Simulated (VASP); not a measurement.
# Ca3GeN (Pm-3m) in VASP: further runs

Runs on Ca3GeN. Level: PBEsol. Tasks: single point, relaxation of cell and atoms.

Everything below comes from runs of VASP 6.6.1. Logs are shortened: lines on timing, memory, paths and dates and some standing lists are left out, and cuts for length are marked.

**1. The cell of the first run**

Symmetry: Pm-3m, No. 221, cubic system. Conventional cell: a = 4.755 Å, b = 4.755 Å, c = 4.755 Å, α = 90.00°, β = 90.00°, γ = 90.00°. Ca (site symmetry 4/mmm) has 2 N at 2.38 Å within 3.1 Å. Within 4.4 Å of Ge (site symmetry m-3m) lie 12 Ca at 3.36 Å and 8 N at 4.12 Å. Within 3.1 Å of N (site symmetry m-3m) lie 6 Ca at 2.38 Å.

**2. Single point, PBEsol**

INCAR

```
SYSTEM = Ca3GeN
PREC     = Accurate       ! precision mode
ENCUT    = 520            ! plane-wave cutoff, eV
EDIFF    = 1E-6           ! SCF threshold, eV
ISMEAR   = 0              ! smearing method
SIGMA    = 0.1            ! smearing width, eV
LREAL    = .False.        ! projectors in reciprocal space
LASPH    = .True.         ! aspherical terms in the spheres
NELM     = 100            ! most SCF steps
ALGO     = Normal         ! electronic algorithm
ISIF     = 2              ! what is computed and relaxed
LWAVE    = .False.        ! write WAVECAR
LCHARG   = .False.        ! write CHGCAR
GGA      = PS             ! functional
NBANDS   = 32             ! bands
```

KPOINTS

```
regular mesh
0
Gamma
  8 8 8
  0 0 0
```

POSCAR

```
Ca3GeN
1.0
    4.7553827449      0.0000000000      0.0000000000
    0.0000000000      4.7553827449      0.0000000000
    0.0000000000      0.0000000000      4.7553827449
Ca Ge N
3 1 1
Direct
    0.0000000000      0.5000000000      0.5000000000
    0.5000000000      0.0000000000      0.5000000000
    0.5000000000      0.5000000000      0.0000000000
    0.0000000000      0.0000000000      0.0000000000
    0.5000000000      0.5000000000      0.5000000000
```

Potentials or basis: VASP PAW PBE potentials, release 64 (Ca_sv, Ge_d, N).

Run with:

```
> cat potpaw_PBE.64/Ca_sv/POTCAR potpaw_PBE.64/Ge_d/POTCAR potpaw_PBE.64/N/POTCAR > POTCAR
> mpirun -np 1 vasp_std > vasp.out
```

OUTCAR:

```text
SYSTEM = Ca3GeN
   PREC = Accurate
   ENCUT = 520
   EDIFF = 1E-6
   ISMEAR = 0
   LREAL = .False.
   LASPH = .True.
   NELM = 100
   ISIF = 2
   GGA = PS

 ion  position               nearest neighbor table
   1  0.000  0.500  0.500-   5 2.38   5 2.38
   2  0.500  0.000  0.500-   5 2.38   5 2.38
   3  0.500  0.500  0.000-   5 2.38   5 2.38
   4  0.000  0.000  0.000-
   5  0.500  0.500  0.500-   1 2.38   2 2.38   3 2.38   3 2.38   2 2.38   1 2.38

  LATTYP: Found a simple cubic cell.
 ALAT       =     4.7553827449

  Lattice vectors:

 A1 = (   4.7553827449,   0.0000000000,   0.0000000000)
 A2 = (   0.0000000000,   4.7553827449,   0.0000000000)
 A3 = (   0.0000000000,   0.0000000000,   4.7553827449)

Analysis of symmetry for initial positions (statically):
=====================================================================
 Subroutine PRICEL returns:
 Original cell was already a primitive cell.

 Routine SETGRP: Setting up the symmetry group for a
 simple cubic supercell.

 Subroutine GETGRP returns: Found 48 space group operations
 (whereof 48 operations were pure point group operations)
 out of a pool of 48 trial point group operations.

The static configuration has the point symmetry O_h .

Analysis of symmetry for dynamics (positions and initial velocities):
=====================================================================
 Subroutine PRICEL returns:
 Original cell was already a primitive cell.

 Routine SETGRP: Setting up the symmetry group for a
 simple cubic supercell.

 Subroutine GETGRP returns: Found 48 space group operations
 (whereof 48 operations were pure point group operations)
 out of a pool of 48 trial point group operations.

The dynamic configuration has the point symmetry O_h .

 Subroutine INISYM returns: Found 48 space group operations
 (whereof 48 operations are pure point group operations),
 and found     1 'primitive' translations

----------------------------------------------------------------------------------------

                                     Primitive cell

  volume of cell :     107.5366

  direct lattice vectors                    reciprocal lattice vectors
     4.755382745  0.000000000  0.000000000     0.210288015  0.000000000  0.000000000
     0.000000000  4.755382745  0.000000000     0.000000000  0.210288015  0.000000000
     0.000000000  0.000000000  4.755382745     0.000000000  0.000000000  0.210288015

  length of vectors
     4.755382745  4.755382745  4.755382745     0.210288015  0.210288015  0.210288015

  position of ions in fractional coordinates (direct lattice)
     0.000000000  0.500000000  0.500000000
     0.500000000  0.000000000  0.500000000
     0.500000000  0.500000000  0.000000000
     0.000000000  0.000000000  0.000000000
     0.500000000  0.500000000  0.500000000

  ion indices of the primitive-cell ions
   primitive index   ion index
                 1           1
                 2           2
                 3           3
                 4           4
                 5           5

----------------------------------------------------------------------------------------

 KPOINTS: regular mesh

Automatic generation of k-mesh.
 Grid dimensions read from file:
 generate k-points for:    8    8    8

 Generating k-lattice:

  Cartesian coordinates                     Fractional coordinates (reciprocal lattice)
     0.026286002  0.000000000  0.000000000     0.125000000  0.000000000  0.000000000
     0.000000000  0.026286002  0.000000000     0.000000000  0.125000000  0.000000000
     0.000000000  0.000000000  0.026286002     0.000000000  0.000000000  0.125000000

  Length of vectors
     0.026286002  0.026286002  0.026286002

  Shift w.r.t. Gamma in fractional coordinates (k-lattice)
     0.000000000  0.000000000  0.000000000

 Subroutine IBZKPT returns following result:
 ===========================================

 Found     35 irreducible k-points:

 Following reciprocal coordinates:
            Coordinates               Weight
  0.000000  0.000000  0.000000      1.000000
  0.125000  0.000000  0.000000      6.000000
  0.250000  0.000000  0.000000      6.000000
  0.375000  0.000000  0.000000      6.000000
  0.500000  0.000000  0.000000      3.000000
  0.125000  0.125000  0.000000     12.000000
[... 16 lines left out ...]
  0.375000  0.375000  0.125000     24.000000
  0.500000  0.375000  0.125000     24.000000
 [... further k-points ...]
   k-points           NKPTS =     35   k-points in BZ     NKDIM =     35   number of bands    NBANDS=     32
   number of dos      NEDOS =    301   number of ions     NIONS =      5
   total plane-waves  NPLWV =  46656
   dimension x,y,z NGX =    36 NGY =   36 NGZ =   36
   dimension x,y,z NGXF=    72 NGYF=   72 NGZF=   72
   ions per type =               3   1   1
   NGX,Y,Z   is equivalent  to a cutoff of  12.59, 12.59, 12.59 a.u.
   NGXF,Y,Z  is equivalent  to a cutoff of  25.17, 25.17, 25.17 a.u.
 SYSTEM =  Ca3GeN
   PREC   = accura    normal or accurate (medium, high low for compatibility)
   ISTART =      0    job   : 0-new  1-cont  2-samecut
   ICHARG =      2    charge: 1-file 2-atom 10-const
   ISPIN  =      1    spin polarized calculation?
   LNONCOLLINEAR =      F non collinear calculations
   LSORBIT =      F    spin-orbit coupling
   LASPH  =      T    aspherical Exc in radial PAW
   ENCUT  =  520.0 eV  38.22 Ry    6.18 a.u.   8.84  8.84  8.84*2*pi/ulx,y,z
   NELM   =    100;   NELMIN=  2; NELMDL= -5     # of ELM steps
   EDIFF  = 0.1E-05   stopping-criterion for ELM
   LREAL  =      F    real-space projection
   EDIFFG = 0.1E-04   stopping-criterion for IOM
   NSW    =      0    number of steps for IOM
   IBRION =     -1    ionic relax: 0-MD 1-quasi-New 2-CG
   NFREE  =      0    steps in history (QN), initial steepest desc. (CG)
   ISIF   =      2    stress and relaxation
   ISYM   =      2    0-nonsym 1-usesym 2-fastsym
   POTIM  = 0.5000    time-step for ionic-motion
   TEBEG  =    0.0;   TEEND  =   0.0 temperature during run
   PSTRESS=    0.0 pullay stress
   NELECT =      49.0000    total number of electrons
   NUPDOWN=      -1.0000    fix difference up-down
   EMIN   =  10.00;   EMAX   =-10.00  energy-range for DOS
   EFERMI =   0.00;   METHOD = LEGACY
   ISMEAR =     0;   SIGMA  =   0.10  broadening in eV -4-tet -1-fermi 0-gaus
   EFERMI_NEDOS =   21; number of points for ismear=-14 and -15
   IALGO  =     38    algorithm
   IMIX   =      4    mixing-type and parameters
     AMIX     =   0.40;   BMIX     =  1.00
     AMIX_MAG =   1.60;   BMIX_MAG =  1.00
  volume/ion in A,a.u.               =      21.51       145.14
  Fermi-wavevector in a.u.,A,eV,Ry     =   1.259761  2.380602 21.592404  1.586997
  Thomas-Fermi vector in A             =   2.393304
   LORBIT       =      0    0 simple, 1 ext, 2 COOP (PROOUT), +10 PAW based schemes
   GGA     = PS    functional components
   LHFCALC =     F    Hartree Fock is set to
   AEXX    =    0.0000 exact exchange contribution
   IVDW    =     0    specifies the selected vdW correction
   LEPSILON=     F    determine dielectric tensor
   LRPA    =     F    only Hartree local field effects (RPA)
 non-spin polarized calculation
 Gauss-broadening in eV      SIGMA  =   0.10
  energy-cutoff  :      520.00
  volume of cell :      107.54
 maximum number of plane-waves:      2945
 NGX is ok and might be reduce to    36
   NGX = 17   NGY = 17   NGZ = 17

 number of electron      48.9999993 magnetization

 Free energy of the ion-electron system (eV)
  ---------------------------------------------------
  ext. energy  EPLUGINS =         0.00000000
  ---------------------------------------------------
  free energy    TOTEN  =       -23.92157122 eV

  energy without entropy =      -23.90129603  energy(sigma->0) =      -23.91143363

 E-fermi :   3.1146     XC(G=0):  -9.8149

 val. band max:        3.0799568838   @ k =   0.2500   0.2500   0.1250
 cond. band min:       3.1245225939   @ k =   0.5000   0.1250   0.0000
 fundamental gap:      0.0445657101
 Fermi energy:         3.1145685068

 k-point     1 :       0.0000    0.0000    0.0000
  band No.  band energies     occupation
      1     -36.3734      2.00000
      2     -36.2674      2.00000
      3     -36.2674      2.00000
      4     -19.9690      2.00000
      5     -19.9690      2.00000
      6     -19.9690      2.00000
[... 24 lines left out ...]
     31       5.6583      0.00000
     32       8.2221      0.00000

 k-point     2 :       0.1250    0.0000    0.0000
  band No.  band energies     occupation
      1     -36.3698      2.00000
      2     -36.2709      2.00000
      3     -36.2674      2.00000
      4     -19.9692      2.00000
      5     -19.9692      2.00000
      6     -19.9690      2.00000
[... 24 lines left out ...]
     31       6.3034      0.00000
     32       8.0924      0.00000

 k-point     3 :       0.2500    0.0000    0.0000
  band No.  band energies     occupation
      1     -36.3598      2.00000
      2     -36.2807      2.00000
      3     -36.2672      2.00000
      4     -19.9697      2.00000
      5     -19.9697      2.00000
      6     -19.9690      2.00000
[... 24 lines left out ...]
     31       7.2072      0.00000
     32       7.7657      0.00000

 k-point     4 :       0.3750    0.0000    0.0000
  band No.  band energies     occupation
      1     -36.3463      2.00000
      2     -36.2940      2.00000
      3     -36.2671      2.00000
      4     -19.9703      2.00000
      5     -19.9703      2.00000
      6     -19.9690      2.00000
[... 24 lines left out ...]
     31       7.3201      0.00000
     32       7.3984      0.00000

 k-point     5 :       0.5000    0.0000    0.0000
  band No.  band energies     occupation
      1     -36.3379      2.00000
      2     -36.3022      2.00000
      3     -36.2671      2.00000
      4     -19.9705      2.00000
      5     -19.9705      2.00000
      6     -19.9690      2.00000
[... 584 lines left out ...]
     31       7.4796      0.00000
     32       8.1345      0.00000

 k-point    22 :       0.5000    0.2500    0.1250
  band No.  band energies     occupation
      1     -36.3254      2.00000
      2     -36.3020      2.00000
      3     -36.2791      2.00000
      4     -19.9702      2.00000
      5     -19.9699      2.00000
      6     -19.9697      2.00000
[... 24 lines left out ...]
     31       7.2328      0.00000
     32       8.2468      0.00000

 k-point    23 :       0.3750    0.3750    0.1250
  band No.  band energies     occupation
      1     -36.3225      2.00000
      2     -36.2967      2.00000
      3     -36.2868      2.00000
      4     -19.9701      2.00000
      5     -19.9701      2.00000
      6     -19.9696      2.00000
[... 24 lines left out ...]
     31       7.5244      0.00000
     32       8.1169      0.00000

 k-point    24 :       0.5000    0.3750    0.1250
  band No.  band energies     occupation
      1     -36.3146      2.00000
      2     -36.3018      2.00000
      3     -36.2895      2.00000
      4     -19.9702      2.00000
      5     -19.9700      2.00000
      6     -19.9695      2.00000
[... 24 lines left out ...]
     31       7.5540      0.00000
     32       8.0132      0.00000

 [... further k-points ...]
[... 5 lines left out ...]
  --------------------------------------------------------------------------------------
  -------------------------------------------------------------------------------------
  Total        0.1451237      0.1451237      0.1451237     -0.0000000     -0.0000000      0.0000000
  in kB        2.1621839      2.1621839      2.1621839     -0.0000000     -0.0000000      0.0000000
  external PRESSURE =       2.1621839 kB  Pullay stress =       0.0000000 kB

 VOLUME and BASIS-vectors are now :
 -----------------------------------------------------------------------------
  energy-cutoff  :      520.00
  volume of cell :      107.54
      direct lattice vectors                 reciprocal lattice vectors
     4.755382745  0.000000000  0.000000000     0.210288015  0.000000000  0.000000000
     0.000000000  4.755382745  0.000000000     0.000000000  0.210288015  0.000000000
     0.000000000  0.000000000  4.755382745     0.000000000  0.000000000  0.210288015

 POSITION                                       TOTAL-FORCE (eV/Angst)
 -----------------------------------------------------------------------------------
      0.00000      2.37769      2.37769         0.000000      0.000000      0.000000
      2.37769      0.00000      2.37769         0.000000      0.000000      0.000000
      2.37769      2.37769      0.00000         0.000000      0.000000      0.000000
      0.00000      0.00000      0.00000         0.000000      0.000000      0.000000
      2.37769      2.37769      2.37769         0.000000      0.000000      0.000000
 -----------------------------------------------------------------------------------
    total drift:                                0.000000      0.000000      0.000000

  FREE ENERGIE OF THE ION-ELECTRON SYSTEM (eV)
  ---------------------------------------------------
  free  energy   TOTEN  =       -23.9215712210 eV

  energy  without entropy=      -23.9012960327  energy(sigma->0) =      -23.91143363
```

It took 87 s on 1 thread of AMD EPYC 7R13 (Zen 3), shared host; peak memory 0.24 GiB.

Results:

```yaml
Free_energy: -23.9216 eV
Pressure: 0.2 GPa
Band_gap_on_the_k_mesh: zero (an odd number of electrons rules out a gap without spin polarisation)
```

Caveat: the PAW data sets were made with another functional, which shifts forces and pressure a little.

(Part 1 of 2 ends here.)

The gap in the log of VASP goes by the Fermi energy; the results here count the filled bands.